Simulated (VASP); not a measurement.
# SrPd (Cmcm) in VASP: a series of runs

Runs on SrPd. Level: PBEsol. Tasks: single point.

Program: VASP 6.6.1. These are calculated values, not measurements. Logs are shortened: lines on timing, memory, paths and dates and some standing lists are left out, and cuts for length are marked.

## 1. The cell of the first run

The structure is orthorhombic, space group Cmcm (No. 63). Conventional cell: a = 4.252 Å, b = 11.339 Å, c = 4.522 Å, α = 90.00°, β = 90.00°, γ = 90.00°. Within 4.3 Å of Sr (site symmetry m2m) lie 7 Pd at 3.19 to 3.29 Å and 8 Sr at 3.89 to 4.25 Å. Within 3.7 Å of Pd (site symmetry m2m) lie 2 Pd at 2.77 Å and 7 Sr at 3.19 to 3.29 Å.

## 2. Single point, PBEsol

Contents of INCAR:

```
SYSTEM = SrPd
ALGO = Normal
EDIFF = 1E-6
ENCUT = 520
GGA = PS
ISIF = 2
ISMEAR = 0
LASPH = .TRUE.
LCHARG = .FALSE.
LREAL = .FALSE.
LWAVE = .FALSE.
NBANDS = 28
NELM = 100
PREC = Accurate
SIGMA = 0.1
```

Contents of KPOINTS:

```
k-points
0
G
  10 10 10
  0 0 0
```

Contents of POSCAR:

```
SrPd
1.0
    2.1261644650     -5.6696848400      0.0000000000
    2.1261644650      5.6696848400      0.0000000000
    0.0000000000      0.0000000000      4.5218371500
Sr Pd
2 2
Direct
    0.8606865500      0.1393134500      0.7500000000
    0.1393134500      0.8606865500      0.2500000000
    0.5705917200      0.4294082800      0.7500000000
    0.4294082800      0.5705917200      0.2500000000
```

Potentials or basis: VASP PAW PBE potentials, release 64 (Sr_sv, Pd).

Started as:

```
> cat potpaw_PBE.64/Sr_sv/POTCAR potpaw_PBE.64/Pd/POTCAR > POTCAR
> mpirun -np 1 vasp_std > vasp.out
```

OUTCAR:

```text
SYSTEM = SrPd
   EDIFF = 1E-6
   ENCUT = 520
   GGA = PS
   ISIF = 2
   ISMEAR = 0
   LASPH = .TRUE.
   LREAL = .FALSE.
   NELM = 100
   PREC = Accurate

 ion  position               nearest neighbor table
   1  0.861  0.139  0.750-   3 3.19   3 3.19   4 3.20   4 3.20   4 3.20   4 3.20   3 3.29   2 3.89
                             2 3.89   2 3.99   2 3.99   2 3.99   2 3.99
   2  0.139  0.861  0.250-   4 3.19   4 3.19   3 3.20   3 3.20   3 3.20   3 3.20   4 3.29   1 3.89
                             1 3.89   1 3.99   1 3.99   1 3.99   1 3.99
   3  0.571  0.429  0.750-   4 2.77   4 2.77   1 3.19   1 3.19   2 3.20   2 3.20   2 3.20   2 3.20
                             1 3.29
   4  0.429  0.571  0.250-   3 2.77   3 2.77   2 3.19   2 3.19   1 3.20   1 3.20   1 3.20   1 3.20
                             2 3.29

  LATTYP: Found a base centered orthorhombic cell.
 ALAT       =     4.2523289300
 B/A-ratio  =     2.6666257166
 C/A-ratio  =     1.0633789682

  Lattice vectors:

 A1 = (   2.1261644650,  -5.6696848400,   0.0000000000)
 A2 = (   2.1261644650,   5.6696848400,   0.0000000000)
 A3 = (   0.0000000000,   0.0000000000,   4.5218371500)

Analysis of symmetry for initial positions (statically):
=====================================================================
 Subroutine PRICEL returns:
 Original cell was already a primitive cell.

 Routine SETGRP: Setting up the symmetry group for a
 base centered orthorhombic supercell.

 Subroutine GETGRP returns: Found  8 space group operations
 (whereof  4 operations were pure point group operations)
 out of a pool of  8 trial point group operations.

The static configuration has the point symmetry C_2h.
 The point group associated with its full space group is D_2h.

Analysis of symmetry for dynamics (positions and initial velocities):
=====================================================================
 Subroutine PRICEL returns:
 Original cell was already a primitive cell.

 Routine SETGRP: Setting up the symmetry group for a
 base centered orthorhombic supercell.

 Subroutine GETGRP returns: Found  8 space group operations
 (whereof  4 operations were pure point group operations)
 out of a pool of  8 trial point group operations.

The dynamic configuration has the point symmetry C_2h.
 The point group associated with its full space group is D_2h.

 Subroutine INISYM returns: Found  8 space group operations
 (whereof  4 operations are pure point group operations),
 and found     1 'primitive' translations

----------------------------------------------------------------------------------------
[... 100 lines left out ...]
   NSW    =      0    number of steps for IOM
   IBRION =     -1    ionic relax: 0-MD 1-quasi-New 2-CG
   NFREE  =      0    steps in history (QN), initial steepest desc. (CG)
   ISIF   =      2    stress and relaxation
   ISYM   =      2    0-nonsym 1-usesym 2-fastsym
   POTIM  = 0.5000    time-step for ionic-motion
   TEBEG  =    0.0;   TEEND  =   0.0 temperature during run
   PSTRESS=    0.0 pullay stress
   NELECT =      40.0000    total number of electrons
   NUPDOWN=      -1.0000    fix difference up-down
   EMIN   =  10.00;   EMAX   =-10.00  energy-range for DOS
   EFERMI =   0.00;   METHOD = LEGACY
   ISMEAR =     0;   SIGMA  =   0.10  broadening in eV -4-tet -1-fermi 0-gaus
   EFERMI_NEDOS =   21; number of points for ismear=-14 and -15
   IALGO  =     38    algorithm
   IMIX   =      4    mixing-type and parameters
     AMIX     =   0.40;   BMIX     =  1.00
     AMIX_MAG =   1.60;   BMIX_MAG =  1.00
  volume/ion in A,a.u.               =      27.25       183.92
  Fermi-wavevector in a.u.,A,eV,Ry     =   1.172001  2.214760 18.688772  1.373586
  Thomas-Fermi vector in A             =   2.308436
   LORBIT       =      0    0 simple, 1 ext, 2 COOP (PROOUT), +10 PAW based schemes
   GGA     = PS    functional components
   LHFCALC =     F    Hartree Fock is set to
   AEXX    =    0.0000 exact exchange contribution
   IVDW    =     0    specifies the selected vdW correction
   LEPSILON=     F    determine dielectric tensor
   LRPA    =     F    only Hartree local field effects (RPA)
 non-spin polarized calculation
 Gauss-broadening in eV      SIGMA  =   0.10
  energy-cutoff  :      520.00
  volume of cell :      109.02
 maximum number of plane-waves:      2955
 NGX is ok and might be reduce to    48
   NGX = 23   NGY = 23   NGZ = 17

 number of electron      39.9999997 magnetization

 Free energy of the ion-electron system (eV)
  ---------------------------------------------------
  ext. energy  EPLUGINS =         0.00000000
  ---------------------------------------------------
  free energy    TOTEN  =       -17.73672939 eV

  energy without entropy =      -17.73024874  energy(sigma->0) =      -17.73348906

 E-fermi :   3.9412     XC(G=0):  -9.8284

 val. band max:        3.9384693393   @ k =   0.3000   0.3000   0.2000
 cond. band min:       3.9568901744   @ k =  -0.2000   0.1000   0.3000
 fundamental gap:      0.0184208351
 Fermi energy:         3.9412495665

 k-point     1 :       0.0000    0.0000    0.0000
  band No.  band energies     occupation
      1     -31.0522      2.00000
      2     -31.0091      2.00000
      3     -13.3060      2.00000
      4     -13.1869      2.00000
      5     -13.0646      2.00000
      6     -13.0027      2.00000
[... 733 lines left out ...]
     27       9.0597      0.00000
     28       9.2190      0.00000

 [... further k-points ...]

------------------------ aborting loop because EDIFF is reached ----------------------------------------

  FORCE on cell =-STRESS in cart. coord.  units (eV):
  Direction    XX          YY          ZZ          XY          YZ          ZX
  --------------------------------------------------------------------------------------
  -------------------------------------------------------------------------------------
  Total       -1.0613855     -1.2674894     -1.4265987      0.0000000      0.0000000      0.0000000
  in kB      -15.5985073    -18.6274858    -20.9658131      0.0000000      0.0000000      0.0000000
  external PRESSURE =     -18.3972687 kB  Pullay stress =       0.0000000 kB

 VOLUME and BASIS-vectors are now :
 -----------------------------------------------------------------------------
  energy-cutoff  :      520.00
  volume of cell :      109.02
      direct lattice vectors                 reciprocal lattice vectors
     2.126164465 -5.669684840  0.000000000     0.235165251 -0.088188323  0.000000000
     2.126164465  5.669684840  0.000000000     0.235165251  0.088188323  0.000000000
     0.000000000  0.000000000  4.521837150     0.000000000  0.000000000  0.221149052

 POSITION                                       TOTAL-FORCE (eV/Angst)
 -----------------------------------------------------------------------------------
      2.12616     -4.08996      3.39138         0.000000     -0.057105     -0.000000
      2.12616      4.08996      1.13046         0.000000      0.057105     -0.000000
      2.12616     -0.80047      3.39138         0.000000      0.127027      0.000000
      2.12616      0.80047      1.13046         0.000000     -0.127027     -0.000000
 -----------------------------------------------------------------------------------
    total drift:                                0.000000     -0.000000     -0.000000

  FREE ENERGIE OF THE ION-ELECTRON SYSTEM (eV)
  ---------------------------------------------------
  free  energy   TOTEN  =       -17.7367293895 eV

  energy  without entropy=      -17.7302487360  energy(sigma->0) =      -17.73348906
```

OSZICAR:

```text
N       E                     dE             d eps       ncg     rms          rms(c)
DAV:   1     0.242559473538E+03    0.24256E+03   -0.19540E+04 10416   0.132E+03
DAV:   2    -0.224874121625E+01   -0.24481E+03   -0.23482E+03 11436   0.301E+02
DAV:   3    -0.174529173472E+02   -0.15204E+02   -0.15054E+02 16356   0.598E+01
DAV:   4    -0.180993958929E+02   -0.64648E+00   -0.64456E+00 14352   0.106E+01
DAV:   5    -0.181170655685E+02   -0.17670E-01   -0.17668E-01 14316   0.149E+00    0.259E+01
DAV:   6    -0.178312364138E+02    0.28583E+00   -0.71584E-01 11736   0.521E+00    0.140E+01
DAV:   7    -0.177941747182E+02    0.37062E-01   -0.61459E-01 11920   0.364E+00    0.462E+00
DAV:   8    -0.177367858856E+02    0.57389E-01   -0.36098E-01 13232   0.324E+00    0.777E-01
DAV:   9    -0.177366788499E+02    0.10704E-03   -0.11883E-02 12428   0.582E-01    0.406E-01
DAV:  10    -0.177366613433E+02    0.17507E-04   -0.89156E-04 14260   0.166E-01    0.122E-01
DAV:  11    -0.177367314479E+02   -0.70105E-04   -0.13690E-04 13340   0.782E-02    0.357E-02
DAV:  12    -0.177367288823E+02    0.25656E-05   -0.16337E-05 12612   0.265E-02    0.105E-02
DAV:  13    -0.177367293895E+02   -0.50717E-06   -0.17367E-06  8516   0.716E-03
   1 F= -.17736729E+02 E0= -.17733489E+02  d E =-.648065E-02
```

stdout:

```text
POSCAR found type information on POSCAR SrPd
 POSCAR found :  2 types and       4 ions
 scaLAPACK will be used
 -----------------------------------------------------------------------------
|                                                                             |
|                                                                             |
|     You enforced a specific xc type in the INCAR file but a different       |
|     I HOPE YOU KNOW WHAT YOU ARE DOING!                                     |
|                                                                             |
 -----------------------------------------------------------------------------

 LDA part: xc-table for (Slater+PW92), standard interpolation
 POSCAR, INCAR and KPOINTS ok, starting setup
 FFT: planning ... GRIDC
 FFT: planning ... GRID_SOFT
 FFT: planning ... GRID
 WAVECAR not read
 entering main loop
```

It took 6.6 min on 1 thread of Intel Xeon 6975P-C (Granite Rapids), shared host; peak memory 0.63 GiB.

Results:

```yaml
Free_energy: -17.7367 eV
Pressure: -1.8 GPa
Largest_force: 0.127 eV/Å
Band_gap_on_the_k_mesh: zero (bands 20 and 21 overlap by 0.39 eV)
```

Forces in eV/Å, atoms in the order of the input:
```
Sr   0.000 -0.057  0.000
Sr   0.000  0.057  0.000
Pd   0.000  0.127  0.000
Pd   0.000 -0.127  0.000
```

Caveat: the PAW data sets were made with another functional, which shifts forces and pressure a little.

## 3. Single point, PBEsol

Contents of INCAR:

```
ALGO = Normal
EDIFF = 1E-7
ENCUT = 520
GGA = PS
ISIF = 2
ISMEAR = 0
LASPH = T
LCHARG = F
LREAL = F
LWAVE = F
NBANDS = 28
NELM = 100
PREC = Accurate
SIGMA = 0.1
```

Contents of KPOINTS:

```
k-points
0
Gamma
  10 10 10
```

POSCAR is that of step 2.

Potentials or basis: VASP PAW PBE potentials, release 64 (Sr_sv, Pd).

Started as:

```
> cat potpaw_PBE.64/Sr_sv/POTCAR potpaw_PBE.64/Pd/POTCAR > POTCAR
> mpirun -np 1 vasp_std > vasp.out
```

Run time: 7.9 min. Hardware: 1 thread of Intel Xeon 6975P-C (Granite Rapids), shared host; peak memory 0.63 GiB.

Results (log left out):

* Free energy: -17.7367 eV
* Pressure: -1.8 GPa
* Largest force: 0.127 eV/Å
* Band gap on the k mesh: zero (bands 20 and 21 overlap by 0.39 eV)

Forces in eV/Å, atoms in the order of the input:
```
Sr   0.000 -0.057  0.000
Sr   0.000  0.057  0.000
Pd   0.000  0.127  0.000
Pd   0.000 -0.127  0.000
```

Stress tensor (GPa, compression positive):
```
-1.56  0.00  0.00
 0.00 -1.86  0.00
 0.00  0.00 -2.09
```

Levels at points of the mesh, in eV from the Fermi level:
| k point | band 18 | band 19 | band 20 | band 21 | band 22 | band 23 |
| --- | --- | --- | --- | --- | --- | --- |
| (0.00, 0.00, 0.00) | -1.53 | -1.26 | -0.42 | 1.68 | 2.44 | 2.91 |
| (0.50, 0.00, 0.00) | -1.42 | -1.25 | -1.24 | 0.62 | 1.06 | 1.76 |
| (0.50, 0.50, 0.00) | -1.57 | -1.34 | -1.32 | 2.05 | 2.43 | 2.59 |
| (0.00, 0.00, 0.50) | -1.56 | -1.02 | -1.02 | 1.72 | 1.72 | 2.41 |
| (0.50, 0.00, 0.50) | -1.54 | -0.61 | -0.61 | 1.14 | 1.14 | 1.94 |
| (0.50, 0.50, 0.50) | -1.60 | -1.32 | -1.32 | 0.31 | 0.31 | 3.40 |

Caveat: the PAW data sets were made with another functional, which shifts forces and pressure a little.
